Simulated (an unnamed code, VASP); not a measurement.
**Li2O: VASP beside the unnamed code**

One calculation is typed for both programs; each brings its own data sets and cutoff. How far apart do they land?

Program: the unnamed code. Level of theory: plane waves, with VASP 6.6.1 beside it; single point at LDA. Results are calculated unless marked as measured.

## 1. The structure

It takes space group P1 (No. 1, triclinic). Conventional cell: a = 3.260 Å, b = 3.260 Å, c = 3.260 Å, α = 60.00°, β = 60.00°, γ = 60.00°. Nearest to Li lie 4 O at 1.91 to 2.05 Å. Nearest to Li lie 4 O at 1.97 to 2.06 Å. O has 8 Li at 1.91 to 2.06 Å nearest. Farther neighbours and most contacts between anions are not listed.

## 2. VASP: single point, LDA

A single point gives forces, pressure and levels at one fixed geometry, so differences don't come from the geometry; what else differs is listed under the comparison.

Lines of VASP's logs that name or quote its potential files are left out.

INCAR reads:

```
SYSTEM = Li2O
PREC = Accurate
ENCUT = 650
EDIFF = 1E-06
NELM = 100
ISMEAR = 1
SIGMA = 0.01
LREAL = .FALSE.
ALGO = Normal
GGA = CA
NBANDS = 12
LORBIT = 11
LWAVE = .FALSE.
LCHARG = .FALSE.
KPAR = 4
ISIF = 2
```

POSCAR reads:

```
Li2O
1.0
    0.0000000000      2.3050000000      2.3050000000
    2.3050000000      0.0000000000      2.3050000000
    2.3050000000      2.3050000000      0.0000000000
Li O
2 1
Direct
    0.2326910000      0.2622230000      0.2607810000
    0.7326170000      0.7616450000      0.7512000000
   -0.0089490000      0.0162630000     -0.0227680000
```

KPOINTS reads:

```
Automatic mesh
0
Gamma
8 8 8
0 0 0
```

The projector-augmented-wave data sets are Li_sv and O (PBE family, release 64).

Command:

```console
> mpirun -np 4 vasp_std
```

Numbers of over 12 decimals in the logs are rounded to 6 here.

The program printed:

```text
[banner, memory and clock lines left out]
running    4 mpi-ranks, on    1 nodes
 distrk:  each k-point on    1 cores,    4 groups
 distr:  one band on    1 cores,    1 groups

 POSCAR found type information on POSCAR LiO
 POSCAR found :  2 types and       3 ions
|                                                                             |
|               ----> ADVICE to this user running VASP <----                  |
|                                                                             |
|     You enforced a specific xc type in the INCAR file but a different       |
|     [... a line on the potential file left out ...]
|     I HOPE YOU KNOW WHAT YOU ARE DOING!                                     |
|                                                                             |

 LDA part: xc-table for (Slater(with rela. corr.)+CA(PZ))
 , standard interpolation
 POSCAR, INCAR and KPOINTS ok, starting setup
 FFT: planning ... GRIDC
 FFT: planning ... GRID_SOFT
 FFT: planning ... GRID
 WAVECAR not read
 entering main loop
       N       E                     dE             d eps       ncg     rms          rms(c)
DAV:   1     0.477559551770E+02    0.47756E+02   -0.67032E+03  6248   0.125E+03
DAV:   2    -0.119624814032E+02   -0.59718E+02   -0.56859E+02  7388   0.252E+02
DAV:   3    -0.172932571887E+02   -0.53308E+01   -0.52849E+01 11668   0.555E+01
DAV:   4    -0.173593570050E+02   -0.66100E-01   -0.66089E-01  7300   0.711E+00
DAV:   5    -0.173599742351E+02   -0.61723E-03   -0.61608E-03  8960   0.529E-01    0.699E+00
DAV:   6    -0.158135217765E+02    0.15465E+01   -0.78909E+00  6428   0.156E+01    0.289E+00
DAV:   7    -0.157484046916E+02    0.65117E-01   -0.23334E-01  7384   0.351E+00    0.143E+00
DAV:   8    -0.157212070758E+02    0.27198E-01   -0.72951E-02  7256   0.258E+00    0.355E-01
DAV:   9    -0.157201072318E+02    0.10998E-02   -0.74154E-03  8024   0.785E-01    0.114E-01
DAV:  10    -0.157202728533E+02   -0.16562E-03   -0.46928E-04  7508   0.209E-01    0.715E-02
DAV:  11    -0.157202040214E+02    0.68832E-04   -0.12166E-04  6916   0.126E-01    0.623E-03
DAV:  12    -0.157202054873E+02   -0.14659E-05   -0.72649E-06  8956   0.279E-02    0.123E-03
DAV:  13    -0.157202055103E+02   -0.23021E-07   -0.41553E-07  3732   0.654E-03
   1 F= -.15720206E+02 E0= -.15720206E+02  d E =0.293322-140
```

Parts of OUTCAR (step 2):

```text
ion  position               nearest neighbor table
   1  0.233  0.262  0.261-   3 1.91   3 2.01   3 2.02   3 2.05   2 2.28   2 2.28   2 2.30   2 2.31
                             2 2.33   2 2.33
   2  0.733  0.762  0.751-   3 1.97   3 1.97   3 1.98   3 2.06   1 2.28   1 2.28   1 2.30   1 2.31
                             1 2.33   1 2.33
   3  0.991  0.016  0.977-   1 1.91   2 1.97   2 1.97   2 1.98   1 2.01   1 2.02   1 2.05   2 2.06

  LATTYP: Found a face centered cubic cell.
 ALAT       =     4.6100000000

 Subroutine GETGRP returns: Found  1 space group operations
 (whereof  1 operations were pure point group operations)

The static configuration has the point symmetry C_1 .

 Found    260 irreducible k-points:

   k-points           NKPTS =    260   k-points in BZ     NKDIM =    260   number of bands    NBANDS=     12

   dimension x,y,z NGX =    28 NGY =   28 NGZ =   28
   dimension x,y,z NGXF=    56 NGYF=   56 NGZF=   56

   ENCUT  =  650.0 eV  47.77 Ry    6.91 a.u.   6.78  6.78  6.78*2*pi/ulx,y,z

   NELECT =      12.0000    total number of electrons

 k-points in reciprocal lattice and weights: Automatic mesh
   0.00000000  0.00000000  0.00000000       0.002
   0.12500000  0.00000000  0.00000000       0.004
   0.00000000  0.12500000  0.00000000       0.004
   0.00000000  0.00000000  0.12500000       0.004
   0.12500000  0.12500000  0.12500000       0.004
   0.25000000  0.00000000  0.00000000       0.004
   0.00000000  0.25000000  0.00000000       0.004
   0.00000000  0.00000000  0.25000000       0.004
   0.25000000  0.25000000  0.25000000       0.004
[...]
0.25000000 -0.25000000  0.50000000       0.004
   0.50000000  0.25000000 -0.25000000       0.004

 average (electrostatic) potential at core
       1 -59.6840       2 -59.6874       3 -70.9440

 E-fermi :   1.1971

 k-point     1 :       0.0000    0.0000    0.0000
  band No.  band energies     occupation
    ...
      2     -40.3584      2.00000
      3     -14.1093      2.00000
      4       0.9469      2.00000
      5       0.9935      2.00000
      6       1.0188      2.00000
      7       6.2882      0.00000
      8      12.5695      0.00000
      9      12.5938      0.00000
     10      12.6154      0.00000
     11      19.5735      0.00000
    ...

 k-point     2 :       0.1250    0.0000    0.0000
  band No.  band energies     occupation
    ...
      2     -40.3706      2.00000
      3     -14.0802      2.00000
      4       0.4653      2.00000
      5       0.8865      2.00000
      6       0.9433      2.00000
      7       6.6900      0.00000
      8      12.5050      0.00000
      9      12.7975      0.00000
     10      12.9589      0.00000
     11      18.3339      0.00000
    ...

 k-point     3 :       0.0000    0.1250    0.0000
  band No.  band energies     occupation
    ...
      2     -40.3706      2.00000
      3     -14.0802      2.00000
      4       0.4642      2.00000
      5       0.8903      2.00000
      6       0.9411      2.00000
      7       6.6900      0.00000
      8      12.4970      0.00000
      9      12.7996      0.00000
     10      12.9657      0.00000
     11      18.3310      0.00000
    ...

  Total       -0.8930798     -0.8879884     -0.8837609      0.0434296     -0.0217811     -0.0261610
  in kB      -58.4195313    -58.0864810    -57.8099502      2.8408847     -1.4247799     -1.7112812
  external PRESSURE =     -58.1053209 kB  Pullay stress =       0.0000000 kB

  energy-cutoff  :      650.00
  volume of cell :       24.49
      direct lattice vectors                 reciprocal lattice vectors
     0.000000000  2.305000000  2.305000000    -0.216919740  0.216919740  0.216919740
     2.305000000  0.000000000  2.305000000     0.216919740 -0.216919740  0.216919740
     2.305000000  2.305000000  0.000000000     0.216919740  0.216919740 -0.216919740

 POSITION                                       TOTAL-FORCE (eV/Angst)
 -----------------------------------------------------------------------------------
      1.20552      1.13745      1.14078        -0.236380     -0.212625      0.107028
      3.48711      3.42020      3.44427        -0.047220     -0.026140      0.062143
      2.29001      4.53689      2.32186         0.283601      0.238765     -0.169171
 -----------------------------------------------------------------------------------
    total drift:                               -0.000035     -0.000002      0.000042

  FREE ENERGIE OF THE ION-ELECTRON SYSTEM (eV)
  ---------------------------------------------------
  free  energy   TOTEN  =       -15.7202055103 eV

  energy  without entropy=      -15.7202055103  energy(sigma->0) =      -15.72020551

 total charge
# of ion       s       p       d       tot
------------------------------------------
    1        2.038   0.112   0.000   2.150
    2        2.038   0.111   0.000   2.149
    3        1.517   3.478   0.000   4.995
--------------------------------------------------
tot          5.592   3.701   0.000   9.293

[... 3 further parts left out ...]
```

Methfessel-Paxton smearing is not meant for a cell with a gap.

## 3. The unnamed code: single point, LDA

The unnamed code runs on its default PAW (the set named soft_2) files.

The same cell, functional (in two slightly different forms), mesh and smearing now go to the unnamed code, which takes its cutoff from its data sets.

input.yaml reads:

```yaml
crystal:
  lattice:
    - [0.0, 2.305, 2.305]
    - [2.305, 0.0, 2.305]
    - [2.305, 2.305, 0.0]
  atoms:
    - { symbol: Li, position: [0.232691, 0.262223, 0.260781] }
    - { symbol: Li, position: [0.732617, 0.761645, 0.7512] }
    - { symbol: O, position: [-0.008949, 0.016263, -0.022768] }
hamiltonian:
  xc: lda
  pseudopotentials: { kind: paw }
kpoints:
  mp_grid: { grid: [8, 8, 8] }
scf:
  occupations: { method: methfessel_paxton, width: 0.01 }
  n_extra_bands: 4
output:
  forces: true
  stress: true
  eigenvalues: true
  write_density: true
  write_potential: true
  elf: true
  volumetric_format: npy
```

Command:

```console
> dft run input.yaml --threads 2 --pin off --max-ram 4608MiB --backend cpu --events-out ev --progress --plain --runs-dir out
```

The program printed:

```text
scf.n_extra_bands = 4 over 6 filled bands (N_el = 12.0): the run solves 10 bands
Engine: dft, aarch64-unknown-linux-gnu
Pseudopotentials: kind: paw
Pseudopotential: Li, paw, valence charge 3, recommended cutoff 420 eV (normal), Li.paw
Pseudopotential: O, paw, valence charge 6, recommended cutoff 420 eV (normal), O.paw
Functional definition: SPW92
  exchange = slater_x
  correlation = pw_c
Crystal: 3 atoms, lattice volume = 24.493 Å³
Basis set: ecut = 420 eV, 531 PW (Γ)
Bands: 10, of which v1, the nominal top of the filled ones, is band 6 counted from 1 (5 counted from 0)
Symmetry: 1 space group operations
Space group: P1 (ITA 1), of the structure as read, at distance tolerance 2.9e-5 Å
k-points: 260 of 512 (time reversal used)
Non-local potential: Li, projectors of the file, l = 0: 3, l = 1: 2, l = 2: 1
Non-local potential: O, projectors of the file, l = 0: 2, l = 1: 2, l = 2: 1
PAW form: soft (Blöchl's): semilocal exchange-correlation on the pseudo side does not see the compensation charge
PAW frozen core: O, regenerated for the run's functional, and the local potential with it (the file was generated under x = pbe(κ = 0.804, μ = 0.219515), c = pbe(β = 0.066725))
PAW one-centre angular grid: Li, 110 points (default); XC on 64 Gauss nodes
PAW one-centre angular grid: O, 110 points (default); XC on 64 Gauss nodes
Initial density: superposition of atomic densities (neutral atoms: chi_scale 0, normalization atom), corrected by the library's trained network
Initial wavefunctions: pseudopotential atomic-orbital guess
Functional: x = slater, c = lda
SCF iter   1: F=—  HF=-961.891112 eV  |F-HF|=—  |Δ(HF+E_count)|=         —  Δρ=1.60e-2  dr2=5.47e-2  ethr=1.77e-3  ⟨swp⟩=5.0  Hψ=14913  notcnv=0
preconditioner: auto → none  [insulator: Δε(μ)=4.556 eV  Ē_g=15.538 eV  σ=0.010 eV  W_gap=1.00  n_scr=8 (ndim 8)  ℏωp=21.2 eV  f_vac=0.000  D(μ)=0.00/eV (n_scr^D=0)  ε∞_Penn≈2.9]
SCF iter   2: F=—  HF=-961.869947 eV  |F-HF|=—  |Δ(HF+E_count)|=   2.12e-2  S|Δr|=    0.00e0  Δρ=5.26e-3  dr2=6.36e-3  ethr=4.56e-4  ⟨swp⟩=2.0  Hψ=5629  notcnv=0
SCF iter   3: F=—  HF=-961.866791 eV  |F-HF|=—  |Δ(HF+E_count)|=   3.16e-3  S|Δr|=    0.00e0  Δρ=6.21e-4  dr2=5.07e-5  ethr=5.30e-5  ⟨swp⟩=2.3  Hψ=5105  notcnv=0
SCF iter   4: F=—  HF=-961.866771 eV  |F-HF|=—  |Δ(HF+E_count)|=   2.01e-5  S|Δr|=    0.00e0  Δρ=5.02e-5  dr2=6.26e-7  ethr=4.23e-7  ⟨swp⟩=1.7  Hψ=3268  notcnv=0
SCF iter   5: F=-961.866771 eV  HF=-961.866771 eV  |F-HF|=5.62e-9  |Δ(HF+E_count)|=   4.95e-8  S|Δr|=    0.00e0  Δρ=9.72e-6  dr2=1.19e-8  ethr=8.33e-10  ⟨swp⟩=7.4  Hψ=15172  notcnv=0
SCF 1 converged in 5 iterations: F = -961.866771 eV  dr2 = 1.19e-8
  greatest PAW one-centre occupation: 1.000 electrons in one spin orbital (limit 2), on the Li atom at site 0 (counted from 0), in its partial waves of l = 0
SCF converged after 5 iterations
Stability not checked: this state was not tested for a lower state beside it, because cold or Methfessel-Paxton smearing, or corrected tetrahedra, fill the levels in a way that the test cannot read (fill_not_monotonic; see scf.lower_state_search)
Free energy (F): -961.866771 eV
Harris-Foulkes:  -961.866771 eV  (|F-HF|=5.62e-9)
Internal energy: -961.866771 eV  (E = F + TS)
E sigma→0 (E₀):  -961.866771 eV
Fermi energy:    5.014586 eV
Step filling:    the computed levels leave a gap of 4.7941 eV = 479.4 smearing widths at the electron count; against every level under it full and every level over it empty, smearing changes F+E_penalty+E_count by +0.00e0 meV and its σ→0 estimate by +0.00e0 meV
--- Per-component energies (eV) ---
  E_band       = -172.731254
  E_kinetic    = 221.219296
  E_local      = -565.698429  (includes V_loc(G=0)·N_el)
  E_nonlocal   = -15.726648
  E_hartree    = 185.407931
  E_xc         = -95.707017
  E_vxc        = -123.510454  (∫ρ·V_xc dr)
  E_paw        = -184.291420  (= ΣΔE_a)
  E_vpaw       = -59.831354  (= ΣTr[D̂ρ^β])
  E_aug_tail   = 0.002628  (compensation charges beyond the density's cutoff)
  E_ewald      = -507.170033
  E_core_change = 0.096921  (= ΣΔE_core)
  E_smearing   = -0.000000  (= −TS)
  E_closure    = 0.000000  (closes the sum)
  Σ components = -961.866771   (vs F -961.866771, Δ=0.00e0)
--- Forces (eV/Å), atoms counted from 1 ---
  atom   1  Li    -0.22930262    -0.20655407     0.10276937
  atom   2  Li    -0.04349420    -0.02327822     0.05993192
  atom   3  O      0.27280218     0.22983661    -0.16270446
  max |Σ_I F_I| component: 5.37e-6 eV/Å
--- Stress (GPa, compression-positive) ---
       -5.866716       0.275981      -0.144485
        0.275981      -5.836272      -0.114945
       -0.144486      -0.114945      -5.812280
  P = ⅓ Tr σ = -5.8384 GPa (-58.384 kbar)
--- Band table (eV; the first three rows and the last of 260) ---
  k-point 0: bands = ["-39.2444", "-38.8671", "-12.5221", "2.5456", "2.5921", "2.6175", "7.8727", "14.2364", "14.2606", "14.2823"]
  k-point 1: bands = ["-39.2277", "-38.8792", "-12.4955", "2.0464", "2.5164", "2.5416", "8.2661", "14.3041", "14.4757", "14.4953"]
  k-point 2: bands = ["-39.1812", "-38.9147", "-12.4273", "1.0151", "2.3423", "2.3712", "9.2255", "14.1352", "14.7533", "14.8006"]
  k-point 259: bands = ["-39.0519", "-39.0290", "-12.2973", "-0.2385", "2.0976", "2.1385", "11.6697", "12.3789", "14.3220", "14.4281"]
```

Run time: 7.2 s. Hardware: 2 threads of Arm Neoverse N1, shared host; peak memory 0.34 GiB; 14 s of CPU time.

The run ends at a pressure of -5.84 GPa, with forces up to 0.39 eV/Å.

## 4. Differences

Known differences besides the potentials themselves: the two LDA forms differ slightly; the cutoff is 420 eV in the unnamed code and 650 eV in VASP; the unnamed code makes its cores anew for this functional, VASP keeps those of its PBE data sets; VASP's log shows a relativistic correction to its local exchange, the unnamed code's none. Total energies have different zeros and are not compared.

Compared:

| quantity | unnamed code | VASP | difference |
| --- | --- | --- | --- |
| pressure (GPa) | -5.84 | -5.81 | -0.03 |
| pressure without the unnamed code's Pulay correction (GPa) | -6.53 | -5.81 | -0.72 |
| gap on the k mesh (eV) | 4.794 | 4.778 | +0.016 |

Forces (eV/Å; atoms numbered as in POSCAR):

| atom | unnamed code x, y, z | VASP x, y, z |
| --- | --- | --- |
| Li1 | -0.229, -0.207, 0.103 | -0.236, -0.213, 0.107 |
| Li2 | -0.043, -0.023, 0.060 | -0.047, -0.026, 0.062 |
| O3 | 0.273, 0.230, -0.163 | 0.284, 0.239, -0.169 |

The forces differ by 6.4 meV/Å r.m.s., which is 3.6 % of the r.m.s. force of 0.18 eV/Å (both taken over all components). A gap on the mesh is an upper bound, since the band edges may lie between its points. The unnamed code's pressure holds a Pulay correction of 0.69 GPa; VASP's holds none.

## 5. What came out

```yaml
r_m_s_force_difference_single_point_lda: 6.4 meV/Å
```

**Reading.** The r.m.s. force difference is 6.4 meV/Å (single point, LDA), within the 12 meV/Å picked in this series as the mark of a large difference. Such differences can come from data sets, numerical settings and the points named under the comparisons, not from the functional's error against experiment.

[Lines on the potential files, build, host, timing and source positions are cut from VASP's logs without a mark.]

[Logs are printed without paths, hosts, clocks, repeated set-up lines and the standing remarks that a program may print on its own settings, such as how far it seeks lower states.]

[Hosts, paths, dates, database ids (printed as entryN), source tags and the programs' standing remarks are cut or masked in the printed files.]
